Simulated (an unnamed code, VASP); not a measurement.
**SrO: VASP beside the unnamed code**

Aim: how closely do two programs agree when they are given the same cell, functional and k mesh? The cell is taken from a series of runs on this material, whose earlier steps may have relaxed, scaled, displaced or heated it; both programs get it as it stands.

Program: the unnamed code. Level of theory: plane waves, with VASP 6.6.1 beside it; PBE. Results are calculated unless marked as measured.

## 1. Set-up

It takes space group Fm-3m (No. 225, cubic). Conventional cell: a = 5.195 Å, b = 5.195 Å, c = 5.195 Å, α = 90.00°, β = 90.00°, γ = 90.00°. Nearest to Sr lie 6 O at 2.60 Å. Nearest to O lie 6 Sr at 2.60 Å. Farther neighbours and most contacts between anions are not listed.

## 2. The unnamed code: relaxation of cell and atoms, PBE

The unnamed code runs on its default PAW (the set named soft_2) files.

The relaxed volume is the usual yardstick between codes: in a stiff, nearly cubic crystal its relative difference is about their pressure difference at one cell divided by the bulk modulus.

input.yaml

```yaml
crystal:
  lattice:
    - [0.0, 2.5973730511, 2.5973730511]
    - [2.5973730511, 0.0, 2.5973730511]
    - [2.5973730511, 2.5973730511, 0.0]
  atoms:
    - { symbol: Sr, position: [0.5, 0.5, 0.5] }
    - { symbol: O, position: [0.0, 0.0, 0.0] }
kpoints:
  mp_grid: { grid: [8, 8, 8] }
hamiltonian:
  xc: pbe
scf:
  occupations: { method: fixed }
output:
  forces: true
  stress: true
  eigenvalues: true
relax:
  adjacent_minimum: "off"
  f_tol: 0.001
  max_steps: 60
  cell: { stress_tol: 0.01 }
```

Command:

```sh
$ dft run input.yaml --threads 4 --pin off --max-ram 7168MiB --backend cpu --events-out ev --progress --plain --runs-dir out
```

Numbers of over 12 decimals in the logs are rounded to 6 here.

The program printed:

```text
Engine: dft, aarch64-unknown-linux-gnu
Pseudopotentials: kind: paw
Pseudopotential: Sr, paw, valence charge 10, recommended cutoff 420 eV (normal), Sr.paw
Pseudopotential: O, paw, valence charge 6, recommended cutoff 420 eV (normal), O.paw
Functional definition: PBE
  parameter kappa = 0.804
  parameter beta = 0.066725
  exchange = pbe_x(kappa = kappa, mu = beta*pi^2/3)
  correlation = pbe_c(beta = beta)
Crystal: 2 atoms, lattice volume = 35.046 Å³
Basis set: ecut = 420 eV, 701 PW (Γ), exchange–correlation on 50×50×50 points (8 copies of the dense FFT grid, shifted against one another)
Bands: 12, of which v1, the nominal top of the filled ones, is band 8 counted from 1 (7 counted from 0)
Symmetry: 48 space group operations
Space group: Fm-3m (ITA 225), of the structure as read, at distance tolerance 3.3e-5 Å
k-points: 29 of 512
Non-local potential: Sr, projectors of the file, l = 0: 3, l = 1: 2, l = 2: 2
Non-local potential: O, projectors of the file, l = 0: 2, l = 1: 2, l = 2: 1
PAW form: soft (Blöchl's): semilocal exchange-correlation on the pseudo side does not see the compensation charge
PAW one-centre angular grid: Sr, 110 points (default); XC on 64 Gauss nodes
PAW one-centre angular grid: O, 110 points (default); XC on 64 Gauss nodes
Initial density: superposition of atomic densities (neutral atoms: chi_scale 0, normalization atom), corrected by the library's trained network
Initial wavefunctions: pseudopotential atomic-orbital guess
Functional: x = pbe(κ = 0.804, μ = 0.219515), c = pbe(β = 0.066725)
SCF iter   1: F=—  HF=-4114.628170 eV  |F-HF|=—  |Δ(HF+E_count)|=         —  Δρ=3.71e-4  dr2=6.35e-6  ethr=1.77e-3  ⟨swp⟩=5.7  Hψ=2217  notcnv=0  defer=50
preconditioner: auto → none  [insulator: Δε(μ)=3.317 eV  Ē_g=16.069 eV  n_scr=8 (ndim 8)  ℏωp=23.5 eV  f_vac=0.000  ε∞_Penn≈3.1]
SCF iter   2: F=—  HF=-4114.628651 eV  |F-HF|=—  |Δ(HF+E_count)|=   4.81e-4  Δρ=4.84e-4  dr2=7.88e-5  ethr=3.97e-8  ⟨swp⟩=4.2  Hψ=1215  notcnv=0  defer=56
SCF iter   3: F=—  HF=-4114.628682 eV  |F-HF|=—  |Δ(HF+E_count)|=   3.09e-5  Δρ=3.36e-4  dr2=2.69e-5  ethr=3.97e-8  ⟨swp⟩=3.0  Hψ=638  notcnv=0  defer=56
SCF iter   4: F=—  HF=-4114.628700 eV  |F-HF|=—  |Δ(HF+E_count)|=   1.84e-5  Δρ=1.67e-4  dr2=7.65e-6  ethr=3.97e-8  ⟨swp⟩=2.0  Hψ=435  notcnv=0  defer=56
SCF iter   5: F=—  HF=-4114.628702 eV  |F-HF|=—  |Δ(HF+E_count)|=   1.59e-6  Δρ=2.34e-5  dr2=1.66e-7  ethr=3.97e-8  ⟨swp⟩=2.0  Hψ=435  notcnv=0  defer=56
SCF iter   6: F=-4114.628701 eV  HF=-4114.628702 eV  |F-HF|=2.80e-8  |Δ(HF+E_count)|=   2.20e-9  Δρ=9.96e-6  dr2=3.41e-8  ethr=6.25e-10  ⟨swp⟩=10.1  Hψ=2056  notcnv=0
SCF 1 converged in 6 iterations: F = -4114.628701 eV  dr2 = 3.41e-8
  greatest PAW one-centre occupation: 0.987 electrons in one spin orbital (limit 2), on the Sr atom at site 0 (counted from 0), in its partial waves of l = 0
relax step   1: F+E_penalty+E_count = -4114.62870149 eV  Δ(F+E_penalty+E_count) = +0.000e0 eV  max|allowed force component| = 4.838e-29 eV/Å  Δτ_max = 0.0000 Å  P = +0.013 GPa  Ω = 35.046 Å³  (6 SCF iters, dr2 threshold 1.00e-7 eV, accepted)
[...]
relax step   2: F+E_penalty+E_count = -4114.62867718 eV  Δ(F+E_penalty+E_count) = +2.431e-5 eV  max|allowed force component| = 4.996e-30 eV/Å  Δτ_max = 0.0000 Å  P = -0.015 GPa  Ω = 35.056 Å³  energy of the carried Pulay correction = -2.427e-5 eV  (4 SCF iters, dr2 threshold 4.51e-10 eV, rejected (line search))
[...]
relax step   3: F+E_penalty+E_count = -4114.62869013 eV  Δ(F+E_penalty+E_count) = +1.136e-5 eV  max|allowed force component| = 7.231e-30 eV/Å  Δτ_max = 0.0000 Å  P = -0.000 GPa  Ω = 35.051 Å³  energy of the carried Pulay correction = -1.159e-5 eV  (7 SCF iters, accepted)
[...]
relax step   4: F+E_penalty+E_count = -4114.62869013 eV  Δ(F+E_penalty+E_count) = +1.819e-12 eV  max|allowed force component| = 7.083e-30 eV/Å  Δτ_max = 0.0000 Å  P = +0.000 GPa  Ω = 35.051 Å³  stress off target by 2.25e-4 GPa  SCF on the basis re-selected at this cell (its energy is not comparable with the rows above)  (9 SCF iters)
basis re-selected at this cell: Δ(F+E_penalty+E_count) = +1.819e-12 eV, ΔP = +0.001 GPa vs the last step (what re-selecting the basis moved, of the pressure what is left beyond the Pulay correction that the steps carried, after the strain that the cell walked since its last selection, with what the two solves' SCF thresholds leave and, on support functions, any second-order correction that the steps lacked; it is no  [...]
SCF converged after 9 iterations
Free energy (F): -4114.628690 eV
Harris-Foulkes:  -4114.628690 eV  (|F-HF|=2.73e-12)
Internal energy: -4114.628690 eV  (E = F + TS)
E sigma→0 (E₀):  -4114.628690 eV
Fermi energy:    7.604988 eV
--- Per-component energies (eV) ---
  E_band       = -63.937484
  E_kinetic    = 422.136692
  E_local      = -878.549310  (includes V_loc(G=0)·N_el)
  E_nonlocal   = 250.052939
  E_hartree    = 238.529586
  E_xc         = -249.122802
  E_vxc        = -258.823803  (∫ρ·V_xc dr)
  E_paw        = -2852.271387  (= ΣΔE_a)
  E_vpaw       = -75.815537  (= ΣTr[D̂ρ^β])
  E_aug_tail   = 0.002366  (compensation charges beyond the density's cutoff)
  E_ewald      = -1045.406775
  E_smearing   = -0.000000  (= −TS)
  E_closure    = -0.000000  (closes the sum)
  Σ components = -4114.628690   (vs F -4114.628690, Δ=0.00e0)
--- Forces (eV/Å), atoms counted from 1 ---
  atom   1  Sr     0.00000000    -0.00000000     0.00000000
  atom   2  O     -0.00000000     0.00000000    -0.00000000
  max |Σ_I F_I| component: 1.32e-29 eV/Å
--- Stress (GPa, compression-positive) ---
        0.000225      -0.000000      -0.000000
       -0.000000       0.000225      -0.000000
       -0.000000      -0.000000       0.000225
  P = ⅓ Tr σ = 0.0002 GPa (0.002 kbar)
--- Band table (eV; the first three rows and the last of 29) ---
  k-point 0: bands = [... 4 lower, -6.4825, 7.6050, 7.6050, 7.6050, 11.3948, 13.7943, 13.7943, 13.7943]
  k-point 1: bands = [... 4 lower, -6.1663, 7.1659, 7.4241, 7.4241, 12.0806, 13.6355, 14.0861, 14.0861]
  k-point 2: bands = [... 4 lower, -5.7279, 6.3726, 7.0308, 7.0308, 13.4775, 13.6593, 14.8791, 14.8791]
  k-point 28: bands = [... 4 lower, -5.9107, 6.5411, 7.1613, 7.1613, 13.5637, 13.5637, 16.0412, 18.5200]
--- Relaxed structure (3 steps of the walk, 2 accepted, 1 SCFs on fresh bases) ---
  F+E_penalty+E_count = -4114.62869013 eV   max|allowed force component| = 7.083e-30 eV/Å   (the final SCF, on the basis selected at the relaxed cell)
  cell:  # Å, volume = 35.0508 Å³
    - [0, 2.597502, 2.597502]
    - [2.597502, 0, 2.597502]
    - [2.597502, 2.597502, 0]
  atoms:
    - { symbol: Sr, position: [0.5, 0.5, 0.5] }
    - { symbol: O, position: [0, 0, 0] }
```

The job ended after 1.2 s (4 threads of Arm Neoverse V2, shared host; peak memory 0.28 GiB).

## 3. VASP: relaxation of cell and atoms, PBE

The same cell, functional and mesh now go to VASP, with its own data sets.

Lines of VASP's logs that name or quote its potential files are left out.

INCAR

```
SYSTEM = SrO
PREC = Accurate
ENCUT = 600
EDIFF = 1E-07
NELM = 120
ISMEAR = 0
SIGMA = 0.01
LREAL = .FALSE.
ALGO = Normal
GGA = PE
NBANDS = 14
LORBIT = 11
LWAVE = .FALSE.
LCHARG = .FALSE.
ISIF = 3
IBRION = 2
NSW = 80
EDIFFG = -0.005
LASPH = .TRUE.
GGA_COMPAT = .FALSE.
NELMIN = 4
EFERMI = MIDGAP
```

POSCAR

```
SrO
1.0
    0.0000000000      2.5973730000      2.5973730000
    2.5973730000      0.0000000000      2.5973730000
    2.5973730000      2.5973730000      0.0000000000
Sr O
1 1
Direct
    0.5000000000      0.5000000000      0.5000000000
    0.0000000000      0.0000000000      0.0000000000
```

KPOINTS

```
Automatic mesh
0
Gamma
8 8 8
0 0 0
```

Potentials, in the order of the species: Sr_sv and O (PBE family, release 64).

Command:

```sh
$ mpirun -np 1 vasp_std
```

The program printed:

```text
[banner, memory and clock lines left out]
running    1 mpi-ranks, on    1 nodes
 distrk:  each k-point on    1 cores,    1 groups
 distr:  one band on    1 cores,    1 groups

 POSCAR found type information on POSCAR SrO
 POSCAR found :  2 types and       2 ions
 LDA part: xc-table for (Slater+PW92), standard interpolation
 POSCAR, INCAR and KPOINTS ok, starting setup
 FFT: planning ... GRIDC
 FFT: planning ... GRID_SOFT
 FFT: planning ... GRID
 WAVECAR not read
 entering main loop
       N       E                     dE             d eps       ncg     rms          rms(c)
DAV:   1     0.661127314854E+02    0.66113E+02   -0.85752E+03   812   0.120E+03
DAV:   2    -0.103704773340E+02   -0.76483E+02   -0.70492E+02  1172   0.234E+02
DAV:   3    -0.142118049229E+02   -0.38413E+01   -0.38209E+01  1242   0.442E+01
DAV:   4    -0.142534402442E+02   -0.41635E-01   -0.41620E-01   928   0.375E+00
DAV:   5    -0.142541658671E+02   -0.72562E-03   -0.72561E-03  1084   0.325E-01    0.156E+01
DAV:   6    -0.122065292765E+02    0.20476E+01   -0.73964E+00   848   0.207E+01    0.185E+01
DAV:   7    -0.120652759442E+02    0.14125E+00   -0.38882E-01   944   0.544E+00    0.106E+01
DAV:   8    -0.120539513221E+02    0.11325E-01   -0.12645E-01   968   0.372E+00    0.521E-01
DAV:   9    -0.120556448942E+02   -0.16936E-02   -0.66521E-03  1152   0.542E-01    0.245E-01
DAV:  10    -0.120560855482E+02   -0.44065E-03   -0.45736E-04   866   0.226E-01    0.124E-01
DAV:  11    -0.120562575442E+02   -0.17200E-03   -0.18393E-04   854   0.106E-01    0.398E-02
DAV:  12    -0.120562760745E+02   -0.18530E-04   -0.32563E-05   872   0.451E-02    0.442E-02
DAV:  13    -0.120562761421E+02   -0.67604E-07   -0.26558E-06   908   0.150E-02    0.300E-03
DAV:  14    -0.120562761368E+02    0.52501E-08   -0.23278E-07  1056   0.366E-03
   1 F= -.12056276E+02 E0= -.12056276E+02  d E =-.120563E+02
 curvature:   0.00 expect dE= 0.000E+00 dE for cont linesearch  0.000E+00
 trial: gam= 0.00000 g(F)=  0.178E-60 g(S)=  0.638E-03 ort = 0.000E+00 (trialstep = 0.100E+01)
 search vector abs. value=  0.638E-03
 bond charge predicted
       N       E                     dE             d eps       ncg     rms          rms(c)
DAV:   1    -0.120616319343E+02   -0.53558E-02   -0.10369E-01  1012   0.272E+00    0.658E-01
DAV:   2    -0.120574899452E+02    0.41420E-02   -0.15077E-02   962   0.101E+00    0.202E-01
DAV:   3    -0.120565925731E+02    0.89737E-03   -0.15120E-03  1220   0.410E-01    0.186E-01
DAV:   4    -0.120564345618E+02    0.15801E-03   -0.88223E-04  1278   0.199E-01    0.141E-01
DAV:   5    -0.120564760513E+02   -0.41489E-04   -0.47028E-05  1284   0.532E-02    0.487E-02
DAV:   6    -0.120564869341E+02   -0.10883E-04   -0.50697E-05  1330   0.418E-02    0.754E-03
DAV:   7    -0.120564862555E+02    0.67857E-06   -0.59403E-07   858   0.778E-03    0.197E-03
DAV:   8    -0.120564863149E+02   -0.59415E-07   -0.32008E-08   496   0.170E-03
   2 F= -.12056486E+02 E0= -.12056486E+02  d E =-.210178E-03
 trial-energy change:   -0.000210  1 .order   -0.000211   -0.000638    0.000216
 step:   0.7473(harm=  0.7473)  dis= 0.00000  next Energy=   -12.056514 (dE=-0.238E-03)
 bond charge predicted
       N       E                     dE             d eps       ncg     rms          rms(c)
DAV:   1    -0.120568414842E+02   -0.35523E-03   -0.66251E-03  1024   0.688E-01    0.169E-01
DAV:   2    -0.120565755162E+02    0.26597E-03   -0.95778E-04   956   0.255E-01    0.510E-02
DAV:   3    -0.120565160561E+02    0.59460E-04   -0.96455E-05  1220   0.103E-01    0.445E-02
DAV:   4    -0.120565065979E+02    0.94582E-05   -0.57919E-05  1272   0.509E-02    0.341E-02
DAV:   5    -0.120565113967E+02   -0.47988E-05   -0.27808E-06  1284   0.135E-02    0.109E-02
DAV:   6    -0.120565136017E+02   -0.22050E-05   -0.31120E-06  1324   0.106E-02    0.210E-03
DAV:   7    -0.120565138472E+02   -0.24552E-06   -0.40263E-08   580   0.215E-03    0.605E-04
DAV:   8    -0.120565138243E+02    0.22891E-07   -0.58031E-09   424   0.786E-04
   3 F= -.12056514E+02 E0= -.12056514E+02  d E =-.237688E-03
 curvature:  -0.37 expect dE=-0.119E-08 dE for cont linesearch -0.119E-08
 trial: gam=-0.00223 g(F)=  0.103E-64 g(S)=  0.320E-08 ort = 0.143E-05 (trialstep = 0.949E+00)
 search vector abs. value=  0.100E-09
 reached required accuracy - stopping structural energy minimisation
```

From OUTCAR (step 3):

```text
ion  position               nearest neighbor table
   1  0.500  0.500  0.500-   2 2.60   2 2.60   2 2.60   2 2.60   2 2.60   2 2.60
   2  0.000  0.000  0.000-   1 2.60   1 2.60   1 2.60   1 2.60   1 2.60   1 2.60

  LATTYP: Found a face centered cubic cell.
 ALAT       =     5.1947460000

 Subroutine GETGRP returns: Found 48 space group operations
 (whereof 48 operations were pure point group operations)

The static configuration has the point symmetry O_h .

 Found     29 irreducible k-points:

   k-points           NKPTS =     29   k-points in BZ     NKDIM =     29   number of bands    NBANDS=     14

   dimension x,y,z NGX =    30 NGY =   30 NGZ =   30
   dimension x,y,z NGXF=    60 NGYF=   60 NGZF=   60

   ENCUT  =  600.0 eV  44.10 Ry    6.64 a.u.   7.34  7.34  7.34*2*pi/ulx,y,z

   NELECT =      16.0000    total number of electrons

 k-points in reciprocal lattice and weights: Automatic mesh
   0.00000000  0.00000000  0.00000000       0.002
   0.12500000  0.00000000  0.00000000       0.016
   0.25000000  0.00000000  0.00000000       0.016
   0.37500000  0.00000000  0.00000000       0.016
   0.50000000  0.00000000  0.00000000       0.008
   0.12500000  0.12500000  0.00000000       0.012
   0.25000000  0.12500000  0.00000000       0.047
   0.37500000  0.12500000  0.00000000       0.047
   0.50000000  0.12500000  0.00000000       0.047
[...]
-0.37500000  0.50000000  0.12500000       0.023
  -0.25000000  0.50000000  0.25000000       0.012

 average (electrostatic) potential at core
       1 -36.8169       2 -70.9177

 E-fermi :   3.1390

 k-point     1 :       0.0000    0.0000    0.0000
  band No.  band energies     occupation
    ...
      4     -12.6916      2.00000
      5     -12.6916      2.00000
      6       1.4972      2.00000
      7       1.4972      2.00000
      8       1.4972      2.00000
      9       5.2311      0.00000
     10       7.6284      0.00000
     11       7.6284      0.00000
     12       7.6284      0.00000
     13       9.7164      0.00000
    ...

 k-point     2 :       0.1250    0.0000    0.0000
  band No.  band energies     occupation
    ...
      4     -12.7029      2.00000
      5     -12.3606      2.00000
      6       1.0540      2.00000
      7       1.3129      2.00000
      8       1.3129      2.00000
      9       5.9163      0.00000
     10       7.4812      0.00000
     11       7.9217      0.00000
     12       7.9217      0.00000
     13      10.0998      0.00000
    ...

 k-point     3 :       0.2500    0.0000    0.0000
  band No.  band energies     occupation
    ...
      4     -12.7297      2.00000
      5     -11.9152      2.00000
      6       0.2547      2.00000
      7       0.9134      2.00000
      8       0.9134      2.00000
      9       7.3177      0.00000
     10       7.5093      0.00000
     11       8.7159      0.00000
     12       8.7159      0.00000
     13      11.0622      0.00000
    ...

  Total        0.0002102      0.0002102      0.0002102     -0.0000000      0.0000000      0.0000000
  in kB        0.0095595      0.0095595      0.0095595     -0.0000000      0.0000000      0.0000000
  external PRESSURE =       0.0095595 kB  Pullay stress =       0.0000000 kB

  energy-cutoff  :      600.00
  volume of cell :       35.22
      direct lattice vectors                 reciprocal lattice vectors
    -0.000000000  2.601768997  2.601768997    -0.192176938  0.192176938  0.192176938
     2.601768997  0.000000000  2.601768997     0.192176938 -0.192176938  0.192176938
     2.601768997  2.601768997  0.000000000     0.192176938  0.192176938 -0.192176938

 POSITION                                       TOTAL-FORCE (eV/Angst)
 -----------------------------------------------------------------------------------
      2.60177      2.60177      2.60177         0.000000      0.000000      0.000000
      0.00000      0.00000      0.00000         0.000000      0.000000     -0.000000
 -----------------------------------------------------------------------------------
    total drift:                               -0.000000      0.000000      0.000000

  FREE ENERGIE OF THE ION-ELECTRON SYSTEM (eV)
  ---------------------------------------------------
  free  energy   TOTEN  =       -12.0565138243 eV

  energy  without entropy=      -12.0565138243  energy(sigma->0) =      -12.05651382

 reached required accuracy - stopping structural energy minimisation

 total charge
# of ion       s       p       d       tot
------------------------------------------
    1        2.015   5.807   0.243   8.064
    2        1.548   3.411   0.000   4.959
--------------------------------------------------
tot          3.563   9.218   0.243  13.023

[... 3 further parts left out ...]
```

CONTCAR:

```
SrO
   1.00000000000000
    -0.0000000000000000    2.6017689970358329    2.6017689970358329
     2.6017689970358329    0.0000000000000000    2.6017689970358329
     2.6017689970358329    2.6017689970358329    0.0000000000000000
  Sr              O
     1     1
Direct
     0.5000000000000000    0.5000000000000000    0.5000000000000000
     0.0000000000000000    0.0000000000000000    0.0000000000000000
```

The run keeps the 48 symmetry operations of its start, so it cannot find a distortion of lower symmetry.

## 4. Differences

Known differences besides the potentials themselves: fixed occupations in the unnamed code, narrow Gaussian smearing in VASP; the cutoff is 420 eV in the unnamed code and 600 eV in VASP; the unnamed code adds a Pulay correction to the stress that steers its cell, VASP none. Total energies have different zeros and are not compared.

Both answers:

| quantity | unnamed code | VASP | difference |
| --- | --- | --- | --- |
| volume (Å³) | 35.05 | 35.22 | -0.49 % |
| edge a after relaxation, in the typed setting (Å) | 3.673 | 3.679 | -0.17 % |

## 5. The unnamed code: zone-centre phonons, PBE, pair 2

Second derivatives magnify differences that forces hide, and they need a tight electronic threshold.

The cell is taken from a series of runs on this material, whose earlier steps may have relaxed, scaled, displaced or heated it; both programs get it as it stands.

input.yaml, the sections that differ from step 2:

```yaml
crystal:
  lattice:
    - [0.0, 2.5975020335, 2.5975020335]
    - [2.5975020335, 0.0, 2.5975020335]
    - [2.5975020335, 2.5975020335, 0.0]
  atoms:
    - { symbol: Sr, position: [0.5, 0.5, 0.5] }
    - { symbol: O, position: [0.0, 0.0, 0.0] }
output:
  eigenvalues: true
phonons:
  method: fd
  supercell: [1, 1, 1]
  amplitude: 0.01
# kpoints, hamiltonian, scf: as in step 2
# relax: removed
```

Command:

```sh
$ dft run input.yaml --threads 4 --pin off --max-ram 7168MiB --backend cpu --events-out ev --progress --plain --runs-dir out
```

The program printed:

```text
[...]
Crystal: 2 atoms, lattice volume = 35.051 Å³
Basis set: ecut = 420 eV, 701 PW (Γ), exchange–correlation on 50×50×50 points (8 copies of the dense FFT grid, shifted against one another)
Bands: 12, of which v1, the nominal top of the filled ones, is band 8 counted from 1 (7 counted from 0)
Symmetry: 48 space group operations
k-points: 29 of 512
[...]
largest difference from the sums on the solved wave vectors: F 6.30e-1 eV, S 8.88e-4 and C_V 2.58e-4 eV/K
  zero-point energy: 0.045262 eV/cell   skipped modes (ω ≤ 0): 3   left out of the sums: 5.40e-5 of the cell's modes: C_V's classical limit lies that fraction below 3 k_B per atom; for a crystal, a wire or a layer, F and S can be off by more, and a phonons.interpolated_qmesh denser along its periods is the remedy for the sampling
[key lines of the parts left out:]
SCF converged after 9 iterations
Free energy (F): -4114.628690 eV
Fermi energy:    7.605000 eV
```

The job ended after 1.4 s (4 threads of Arm Neoverse V2, shared host; peak memory 0.31 GiB).

(Part 1 of 2 ends here.)

[Lines on the potential files, build, host, timing and source positions are cut from VASP's logs without a mark.]

[Logs are printed without paths, hosts, clocks, repeated set-up lines and the standing remarks that a program may print on its own settings, such as how far it seeks lower states.]

[Hosts, paths, dates, database ids (printed as entryN), source tags and the programs' standing remarks are cut or masked in the printed files.]

[VASP runs that did not converge can be left out without a line of their own.]
